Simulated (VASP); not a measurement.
# CdAg (R-3m) in VASP: further runs

CdAg is run at these levels: BLYP, LDA, PBEsol; tasks: single point.

Program: VASP 6.6.1. These are calculated values, not measurements. Logs are shortened: lines on timing, memory, paths and dates and some standing lists are left out, and cuts for length are marked.

### Step 1. The cell of the first run

Symmetry: R-3m, No. 166, trigonal system. Conventional cell: a = 3.021 Å, b = 3.021 Å, c = 14.350 Å, α = 90.00°, β = 90.00°, γ = 120.00°. Within 3.9 Å of Cd (site symmetry -3m) lie 6 Ag at 2.96 Å and 6 Cd at 3.02 Å. Ag (site symmetry -3m) has 6 Cd at 2.96 Å and 6 Ag at 3.02 Å within 3.9 Å.

### Step 2. Single point, BLYP

INCAR

```
SYSTEM = CdAg
PREC     = Accurate       ! precision mode
ENCUT    = 520            ! plane-wave cutoff, eV
EDIFF    = 1E-7           ! SCF threshold, eV
ISMEAR   = 1              ! smearing method
SIGMA    = 0.1            ! smearing width, eV
LREAL    = .FALSE.        ! projectors in reciprocal space
LASPH    = .TRUE.         ! aspherical terms in the spheres
NELM     = 80             ! most SCF steps
ALGO     = Normal         ! electronic algorithm
ISIF     = 2              ! what is computed and relaxed
LWAVE    = .FALSE.        ! write WAVECAR
LCHARG   = .TRUE.         ! write CHGCAR
GGA      = B5             ! functional
ALDAX    = 1.0          
AGGAX    = 1.0          
AGGAC    = 1.0          
ALDAC    = 0.0          
LELF     = .TRUE.         ! ELF
LVHAR    = .TRUE.       
NBANDS   = 18             ! bands
```

KPOINTS

```
regular mesh
0
G
  12 12 12
  0 0 0
```

POSCAR

```
CdAg
1.0
    1.5107050000      0.8722060000      4.7833890000
   -1.5107050000      0.8722060000      4.7833890000
    0.0000000000     -1.7444120000      4.7833890000
Cd Ag
1 1
Direct
    0.5000000000      0.5000000000      0.5000000000
    0.0000000000      0.0000000000      0.0000000000
```

Potentials or basis: VASP PAW PBE potentials, release 64 (Cd, Ag).

Command:

```bash
$ cat potpaw_PBE.64/Cd/POTCAR potpaw_PBE.64/Ag/POTCAR > POTCAR
$ mpirun -np 1 vasp_std > vasp.out
```

OUTCAR:

```text
SYSTEM = CdAg
   PREC = Accurate
   ENCUT = 520
   EDIFF = 1E-7
   ISMEAR = 1
   LREAL = .FALSE.
   LASPH = .TRUE.
   NELM = 80
   ISIF = 2
   GGA = B5

 ion  position               nearest neighbor table
   1  0.500  0.500  0.500-   2 2.96   2 2.96   2 2.96   2 2.96   2 2.96   2 2.96
   2  0.000  0.000  0.000-   1 2.96   1 2.96   1 2.96   1 2.96   1 2.96   1 2.96

  LATTYP: Found a trigonal (rhomboedric) cell.
 ALAT       =     5.0915403591
 COS(alpha) =     0.8239277189

  Lattice vectors:

 A1 = (   1.5107050000,   0.8722060000,   4.7833890000)
 A2 = (  -1.5107050000,   0.8722060000,   4.7833890000)
 A3 = (   0.0000000000,  -1.7444120000,   4.7833890000)

Analysis of symmetry for initial positions (statically):
=====================================================================
 Subroutine PRICEL returns:
 Original cell was already a primitive cell.

 Routine SETGRP: Setting up the symmetry group for a
 trigonal (rhombohedral) supercell.

 Subroutine GETGRP returns: Found 12 space group operations
 (whereof 12 operations were pure point group operations)
 out of a pool of 12 trial point group operations.

The static configuration has the point symmetry D_3d.

Analysis of symmetry for dynamics (positions and initial velocities):
=====================================================================
 Subroutine PRICEL returns:
 Original cell was already a primitive cell.

 Routine SETGRP: Setting up the symmetry group for a
 trigonal (rhombohedral) supercell.

 Subroutine GETGRP returns: Found 12 space group operations
 (whereof 12 operations were pure point group operations)
 out of a pool of 12 trial point group operations.

The dynamic configuration has the point symmetry D_3d.

 Subroutine INISYM returns: Found 12 space group operations
 (whereof 12 operations are pure point group operations),
 and found     1 'primitive' translations

----------------------------------------------------------------------------------------

                                     Primitive cell

  volume of cell :      37.8169

  direct lattice vectors                    reciprocal lattice vectors
     1.510705000  0.872206000  4.783389000     0.330971301  0.191086357  0.069685600
    -1.510705000  0.872206000  4.783389000    -0.330971301  0.191086357  0.069685600
     0.000000000 -1.744412000  4.783389000     0.000000000 -0.382172713  0.069685600

  length of vectors
     5.091540359  5.091540359  5.091540391     0.388474041  0.388474041  0.388474022

  position of ions in fractional coordinates (direct lattice)
     0.500000000  0.500000000  0.500000000
     0.000000000  0.000000000  0.000000000

  ion indices of the primitive-cell ions
   primitive index   ion index
                 1           1
                 2           2

----------------------------------------------------------------------------------------

 KPOINTS: regular mesh

Automatic generation of k-mesh.
 Grid dimensions read from file:
 generate k-points for:   12   12   12

 Generating k-lattice:

  Cartesian coordinates                     Fractional coordinates (reciprocal lattice)
     0.027580942  0.015923863  0.005807133     0.083333333  0.000000000  0.000000000
    -0.027580942  0.015923863  0.005807133     0.000000000  0.083333333  0.000000000
     0.000000000 -0.031847726  0.005807133     0.000000000  0.000000000  0.083333333

  Length of vectors
     0.032372837  0.032372837  0.032372835

  Shift w.r.t. Gamma in fractional coordinates (k-lattice)
     0.000000000  0.000000000  0.000000000

 Subroutine IBZKPT returns following result:
 ===========================================

 Found    189 irreducible k-points:

 Following reciprocal coordinates:
            Coordinates               Weight
  0.000000  0.000000  0.000000      1.000000
  0.083333 -0.000000  0.000000      6.000000
  0.166667 -0.000000  0.000000      6.000000
  0.250000 -0.000000  0.000000      6.000000
  0.333333 -0.000000  0.000000      6.000000
  0.416667 -0.000000  0.000000      6.000000
[... 16 lines left out ...]
  0.500000  0.166667 -0.000000     12.000000
 -0.416667  0.166667 -0.000000     12.000000
 [... further k-points ...]
   k-points           NKPTS =    189   k-points in BZ     NKDIM =    189   number of bands    NBANDS=     18
   number of dos      NEDOS =    301   number of ions     NIONS =      2
   total plane-waves  NPLWV =  64000
   dimension x,y,z NGX =    40 NGY =   40 NGZ =   40
   dimension x,y,z NGXF=    80 NGYF=   80 NGZF=   80
   ions per type =               1   1
   NGX,Y,Z   is equivalent  to a cutoff of  13.06, 13.06, 13.06 a.u.
   NGXF,Y,Z  is equivalent  to a cutoff of  26.12, 26.12, 26.12 a.u.
 SYSTEM =  CdAg
   PREC   = accura    normal or accurate (medium, high low for compatibility)
   ISTART =      0    job   : 0-new  1-cont  2-samecut
   ICHARG =      2    charge: 1-file 2-atom 10-const
   ISPIN  =      1    spin polarized calculation?
   LNONCOLLINEAR =      F non collinear calculations
   LSORBIT =      F    spin-orbit coupling
   LASPH  =      T    aspherical Exc in radial PAW
   ENCUT  =  520.0 eV  38.22 Ry    6.18 a.u.   9.47  9.47  9.47*2*pi/ulx,y,z
   NELM   =     80;   NELMIN=  2; NELMDL= -5     # of ELM steps
   EDIFF  = 0.1E-06   stopping-criterion for ELM
   LREAL  =      F    real-space projection
   EDIFFG = 0.1E-05   stopping-criterion for IOM
   NSW    =      0    number of steps for IOM
   IBRION =     -1    ionic relax: 0-MD 1-quasi-New 2-CG
   NFREE  =      0    steps in history (QN), initial steepest desc. (CG)
   ISIF   =      2    stress and relaxation
   ISYM   =      2    0-nonsym 1-usesym 2-fastsym
   POTIM  = 0.5000    time-step for ionic-motion
   TEBEG  =    0.0;   TEEND  =   0.0 temperature during run
   PSTRESS=    0.0 pullay stress
   NELECT =      23.0000    total number of electrons
   NUPDOWN=      -1.0000    fix difference up-down
   EMIN   =  10.00;   EMAX   =-10.00  energy-range for DOS
   EFERMI =   0.00;   METHOD = LEGACY
   ISMEAR =     1;   SIGMA  =   0.10  broadening in eV -4-tet -1-fermi 0-gaus
   EFERMI_NEDOS =   21; number of points for ismear=-14 and -15
   IALGO  =     38    algorithm
   IMIX   =      4    mixing-type and parameters
     AMIX     =   0.40;   BMIX     =  1.00
     AMIX_MAG =   1.60;   BMIX_MAG =  1.00
  volume/ion in A,a.u.               =      18.91       127.60
  Fermi-wavevector in a.u.,A,eV,Ry     =   1.387040  2.621125 26.175963  1.923879
  Thomas-Fermi vector in A             =   2.511298
   LORBIT       =      0    0 simple, 1 ext, 2 COOP (PROOUT), +10 PAW based schemes
   GGA     = B5    functional components
   LHFCALC =     F    Hartree Fock is set to
   AEXX    =    0.0000 exact exchange contribution
   IVDW    =     0    specifies the selected vdW correction
   LEPSILON=     F    determine dielectric tensor
   LRPA    =     F    only Hartree local field effects (RPA)
 non-spin polarized calculation
 Methfessel and Paxton  Order N= 1 SIGMA  =   0.10
  energy-cutoff  :      520.00
  volume of cell :       37.82
 maximum number of plane-waves:      1034
 NGX is ok and might be reduce to    40
   NGX = 19   NGY = 19   NGZ = 19

 number of electron      22.9999997 magnetization

 Free energy of the ion-electron system (eV)
  ---------------------------------------------------
  ext. energy  EPLUGINS =         0.00000000
  ---------------------------------------------------
  free energy    TOTEN  =        -2.10207186 eV

  energy without entropy =       -2.10157784  energy(sigma->0) =       -2.10190719

 E-fermi :   6.1457     XC(G=0): -11.1265

 val. band max:        6.1443549774   @ k =   0.4167   0.3333   0.0000
 cond. band min:       6.1457477512   @ k =   0.4167   0.4167   0.0000
 fundamental gap:      0.0013927739
 Fermi energy:         6.1456995623

 k-point     1 :       0.0000    0.0000    0.0000
  band No.  band energies     occupation
      1      -3.6340      2.00000
      2      -3.1966      2.00000
      3      -3.1966      2.00000
      4      -2.6352      2.00000
      5      -2.6352      2.00000
      6      -2.4866      2.00000
[... 10 lines left out ...]
     17      21.3427      0.00000
     18      23.4366      0.00000

 k-point     2 :       0.0833   -0.0000    0.0000
  band No.  band energies     occupation
      1      -3.5692      2.00000
      2      -3.2199      2.00000
      3      -3.1377      2.00000
      4      -2.6911      2.00000
      5      -2.6422      2.00000
      6      -2.3288      2.00000
[... 10 lines left out ...]
     17      21.0486      0.00000
     18      22.3078      0.00000

 k-point     3 :       0.1667   -0.0000    0.0000
  band No.  band energies     occupation
      1      -3.4729      2.00000
      2      -3.2266      2.00000
      3      -2.9733      2.00000
      4      -2.8380      2.00000
      5      -2.6608      2.00000
      6      -1.8364      2.00000
[... 10 lines left out ...]
     17      20.2093      0.00000
     18      21.5287      0.00000

 k-point     4 :       0.2500   -0.0000    0.0000
  band No.  band energies     occupation
      1      -3.5415      2.00000
      2      -3.0714      2.00000
      3      -3.0247      2.00000
      4      -2.7465      2.00000
      5      -2.6790      2.00000
      6      -1.0242      2.00000
[... 375 lines left out ...]
      4      -2.8348      2.00000
      5      -2.5724      2.00000
      6       0.3821      2.00000
[... 10 lines left out ...]
     17      15.5775      0.00000
     18      19.3820      0.00000

 k-point    23 :       0.5000    0.1667   -0.0000
  band No.  band energies     occupation
      1      -3.5065      2.00000
      2      -3.2909      2.00000
      3      -2.8969      2.00000
      4      -2.8291      2.00000
      5      -2.5218      2.00000
      6       0.5731      2.00000
[... 10 lines left out ...]
     17      14.9029      0.00000
     18      16.8196      0.00000

 k-point    24 :      -0.4167    0.1667   -0.0000
  band No.  band energies     occupation
      1      -3.5336      2.00000
      2      -3.3093      2.00000
      3      -2.9185      2.00000
      4      -2.7479      2.00000
      5      -2.5182      2.00000
      6       0.5372      2.00000
[... 10 lines left out ...]
     17      14.5968      0.00000
     18      16.8178      0.00000

 [... further k-points ...]

------------------------ aborting loop because EDIFF is reached ----------------------------------------

  FORCE on cell =-STRESS in cart. coord.  units (eV):
  Direction    XX          YY          ZZ          XY          YZ          ZX
  --------------------------------------------------------------------------------------
  -------------------------------------------------------------------------------------
  Total        2.1507818      2.1507821      2.1422278      0.0000000      0.0000000      0.0000000
  in kB       91.1215823     91.1215951     90.7591782      0.0000000      0.0000000      0.0000000
  external PRESSURE =      91.0007852 kB  Pullay stress =       0.0000000 kB

 VOLUME and BASIS-vectors are now :
 -----------------------------------------------------------------------------
  energy-cutoff  :      520.00
  volume of cell :       37.82
      direct lattice vectors                 reciprocal lattice vectors
     1.510705000  0.872206000  4.783389000     0.330971301  0.191086357  0.069685600
    -1.510705000  0.872206000  4.783389000    -0.330971301  0.191086357  0.069685600
     0.000000000 -1.744412000  4.783389000     0.000000000 -0.382172713  0.069685600

 POSITION                                       TOTAL-FORCE (eV/Angst)
 -----------------------------------------------------------------------------------
      0.00000      0.00000      7.17508        -0.000000      0.000000      0.000000
      0.00000      0.00000      0.00000         0.000000     -0.000000     -0.000000
 -----------------------------------------------------------------------------------
    total drift:                               -0.000000      0.000000     -0.000000

  FREE ENERGIE OF THE ION-ELECTRON SYSTEM (eV)
  ---------------------------------------------------
  free  energy   TOTEN  =        -2.1020718644 eV

  energy  without entropy=       -2.1015778423  energy(sigma->0) =       -2.10190719
```

It took 2.1 min on 1 thread of Intel Xeon 6975P-C (Granite Rapids), shared host; peak memory 0.32 GiB.

What came out:

```
Free energy            : -2.1021 eV
Pressure               : 9.1 GPa
Band gap on the k mesh : zero (an odd number of electrons rules out a gap without spin polarisation)
```

Levels at points of the mesh, in eV from the Fermi level:
```
           k point  band 8  band 9  band 10  band 11  band 12  band 13  band 14  band 15  band 16  band 17
(0.00, 0.00, 0.00)   -4.85   -4.85    -4.14    -4.14    -1.34     1.33    14.15    14.35    14.35    15.20
(0.50, 0.00, 0.00)   -4.95   -4.50    -3.56    -1.61    -0.69     3.75     4.22     8.67     9.15    10.17
(0.50, 0.50, 0.00)   -4.30   -4.23    -3.56    -1.77     0.34     0.60     4.02     8.09     8.97    13.69
(0.50, 0.50, 0.50)   -5.10   -4.90    -4.90    -4.23    -4.23     9.07     9.47    15.33    15.36    15.48
```

Caveat: the cell stands under pressure; the PAW data sets were made with another functional, which shifts forces and pressure a little.

### Step 3. Single point, LDA

INCAR

```
SYSTEM = CdAg
PREC = Accurate
ENCUT = 520
EDIFF = 1E-6
ISMEAR = 1
SIGMA = 0.1
LREAL = .FALSE.
LASPH = .TRUE.
NELM = 100
ALGO = Normal
ISIF = 2
LWAVE = .FALSE.
LCHARG = .FALSE.
NBANDS = 18
```

KPOINTS

```
Automatic mesh
0
G
  12 12 12
  0 0 0
```

POSCAR is that of step 2.

Potentials or basis: VASP PAW LDA potentials, release 64 (Cd, Ag).

Command:

```bash
$ cat potpaw_LDA.64/Cd/POTCAR potpaw_LDA.64/Ag/POTCAR > POTCAR
$ mpirun -np 1 vasp_std > vasp.out
```

It took 2.2 min on 1 thread of Intel Xeon 6975P-C (Granite Rapids), shared host; peak memory 0.29 GiB.

It converged, with:

| Item | Value |
| --- | --- |
| Free energy | -5.3476 eV |
| Pressure | -6.6 GPa |
| Band gap on the k mesh | zero (an odd number of electrons rules out a gap without spin polarisation) |

Stress tensor (GPa, compression positive):
```
-6.43  0.00  0.00
 0.00 -6.43  0.00
 0.00  0.00 -6.91
```

Levels at points of the mesh, in eV from the Fermi level:
```tsv
k point	band 9	band 10	band 11	band 12	band 13	band 14	band 15	band 16
(0.00, 0.00, 0.00)	-4.66	-3.94	-3.94	-1.42	1.43	13.92	14.43	14.43
(0.50, 0.00, 0.00)	-4.32	-3.36	-1.58	-0.65	3.72	4.25	8.64	9.16
(0.50, 0.50, 0.00)	-4.04	-3.35	-1.86	0.27	0.72	4.09	8.10	8.97
(0.50, 0.50, 0.50)	-4.72	-4.72	-4.04	-4.04	9.04	9.47	15.14	15.16
```

Caveat: the cell stands under tension.

### Step 4. Single point, PBEsol

INCAR

```
SYSTEM = CdAg
  PREC = Accurate
  ENCUT = 520
  EDIFF = 1E-6
  ISMEAR = 1
  SIGMA = 0.1
  LREAL = .False.
  LASPH = .True.
  NELM = 80
  ALGO = Normal
  ISIF = 2
  LWAVE = .False.
  LCHARG = .False.
  GGA = PS
  NBANDS = 18
```

KPOINTS

```
regular mesh
0
Gamma
  12 12 12
  0 0 0
```

POSCAR is that of step 3.

Potentials or basis: VASP PAW PBE potentials, release 64 (Cd, Ag).

Command:

```bash
$ cat potpaw_PBE.64/Cd/POTCAR potpaw_PBE.64/Ag/POTCAR > POTCAR
$ mpirun -np 1 vasp_std > vasp.out
```

It took 2.1 min on 1 thread of Intel Xeon 6975P-C (Granite Rapids), shared host; peak memory 0.33 GiB.

It converged, with:

```
Free energy            : -4.5943 eV
Pressure               : -3.0 GPa
Band gap on the k mesh : zero (an odd number of electrons rules out a gap without spin polarisation)
```

Stress tensor (GPa, compression positive):
```
-2.95  0.00  0.00
 0.00 -2.95  0.00
 0.00  0.00 -3.17
```

Levels at points of the mesh, in eV from the Fermi level:
| k point | band 10 | band 11 | band 12 | band 13 | band 14 | band 15 |
| --- | --- | --- | --- | --- | --- | --- |
| (0.00, 0.00, 0.00) | -3.94 | -3.94 | -1.45 | 1.46 | 13.84 | 14.53 |
| (0.50, 0.00, 0.00) | -3.35 | -1.57 | -0.65 | 3.73 | 4.28 | 8.64 |
| (0.50, 0.50, 0.00) | -3.35 | -1.88 | 0.27 | 0.75 | 4.11 | 8.15 |
| (0.50, 0.50, 0.50) | -4.70 | -4.03 | -4.03 | 9.03 | 9.48 | 15.05 |

Caveat: the cell stands under tension; the PAW data sets were made with another functional, which shifts forces and pressure a little.

### Step 5. Overview

| level | potentials or basis | gap on the mesh (eV) | pressure (GPa) |
| --- | --- | --- | --- |
| BLYP | VASP PAW PBE potentials, release 64 (Cd, Ag) | none | 9.1 |
| LDA | VASP PAW LDA potentials, release 64 (Cd, Ag) | none | -6.6 |
| PBEsol | VASP PAW PBE potentials, release 64 (Cd, Ag) | none | -3.0 |

Alike in all rows: task single point; no spin polarisation; cell as given; k mesh 12 × 12 × 12; cutoff (eV) 520; smearing methfessel-paxton 0.1 eV.

Caveats: the PAW data sets were made with another functional, which shifts forces and pressure a little (at least some runs); the cell stands under tension (at least some runs); the cell stands under pressure (at least some runs).

Absolute energies hang on the potentials; compare differences alone.

The gap in the log of VASP goes by the Fermi energy; the results here count the filled bands.